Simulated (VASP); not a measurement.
## ZnS: pressure against volume scale, fitted and tested on a withheld row

The database entry behind the starting cell differs from later determinations by our own check (about 0.1 % short), so it need not match the best structure at ambient conditions.

System: ZnS, 1 Zn and 1 S in the cell, space group F-43m. From the study “ZnS with optB86b-vdW: from relaxation to properties”.

Method: optB86b-vdW; plane waves and PAW (Zn, S) (VASP 6.6.1). Settings shared by all rows: PAW datasets (Zn, S), PAW release PBE 64, 7×7×7 k-mesh, ENCUT 400 eV, ISMEAR 0, SIGMA 0.05 eV. Semilocal functionals usually underestimate gaps. No search among competing phases was made, and a listed structure need not be the one stable at ambient conditions. All values are for a static lattice at zero temperature.

Computed values, one withheld:

```csv
volume scale,pressure (GPa)
0.94,5.354
0.96,3.398
0.98,1.642
1,0.051
1.02,?
1.04,-2.627
1.06,-3.764
```

Q: Fit the rows given and predict the pressure at volume scale = 1.02.

**Law.** The bulk modulus is B = −dP/d ln V, and it changes with volume, so the pressure is fitted as a parabola in u = ln(V/1). In symbols, P = c0 + c1 u + c2 u², with pressure in GPa.

**Fit.** Least squares on 6 rows gives c0 = 0.053692, c1 = -75.2 and c2 = 168.038.

```csv
volume scale,u,computed,fit,computed − fit
0.94,-0.061875,5.354,5.3501,0.0039
0.96,-0.040822,3.398,3.4035,-0.0055
0.98,-0.020203,1.642,1.6415,0.0005
1,0,0.051,0.0537,-0.0027
1.04,0.039221,-2.627,-2.6372,0.0102
1.06,0.058269,-3.764,-3.7576,-0.0064
```

At V = 1, where u = 0, the slope gives B = −dP/d ln V = 75.2 GPa. The fit crosses zero pressure at u = 7.2e-4, V = 1.001.

**Prediction.** At volume scale = 1.02, u = 0.019803, so the law predicts -1.3696 GPa. The computed value is -1.369 GPa, within one unit of its last digit of the prediction. The row lies between fitted rows, so this is an interpolation. The miss is of the size of the rounding of the printed values.

Wall times in the study that this comes from, which may hold more runs than are used here (VASP, SCF, optB86b-vdW, ZnS, 2 atoms, k-mesh 7×7×7, cutoff 400 eV): 6 runs, 24 to 38 s each, on 2 MPI ranks of AMD EPYC 7R43 (Zen 3), shared host.

[Lines on the potential files, build, host, timing and source positions are cut from VASP's logs without a mark.]

[Logs are printed without paths, hosts, clocks, repeated set-up lines and the standing remarks that a program may print on its own settings, such as how far it seeks lower states.]

[Hosts, paths, dates, database ids (printed as entryN), source tags and the programs' standing remarks are cut or masked in the printed files.]

[A measured line is paired with the nearest computed mode of its activity, which favours agreement.]

[In band tables of VASP the shares of atoms and orbitals are scaled to a sum of 1 inside the atoms' spheres.]
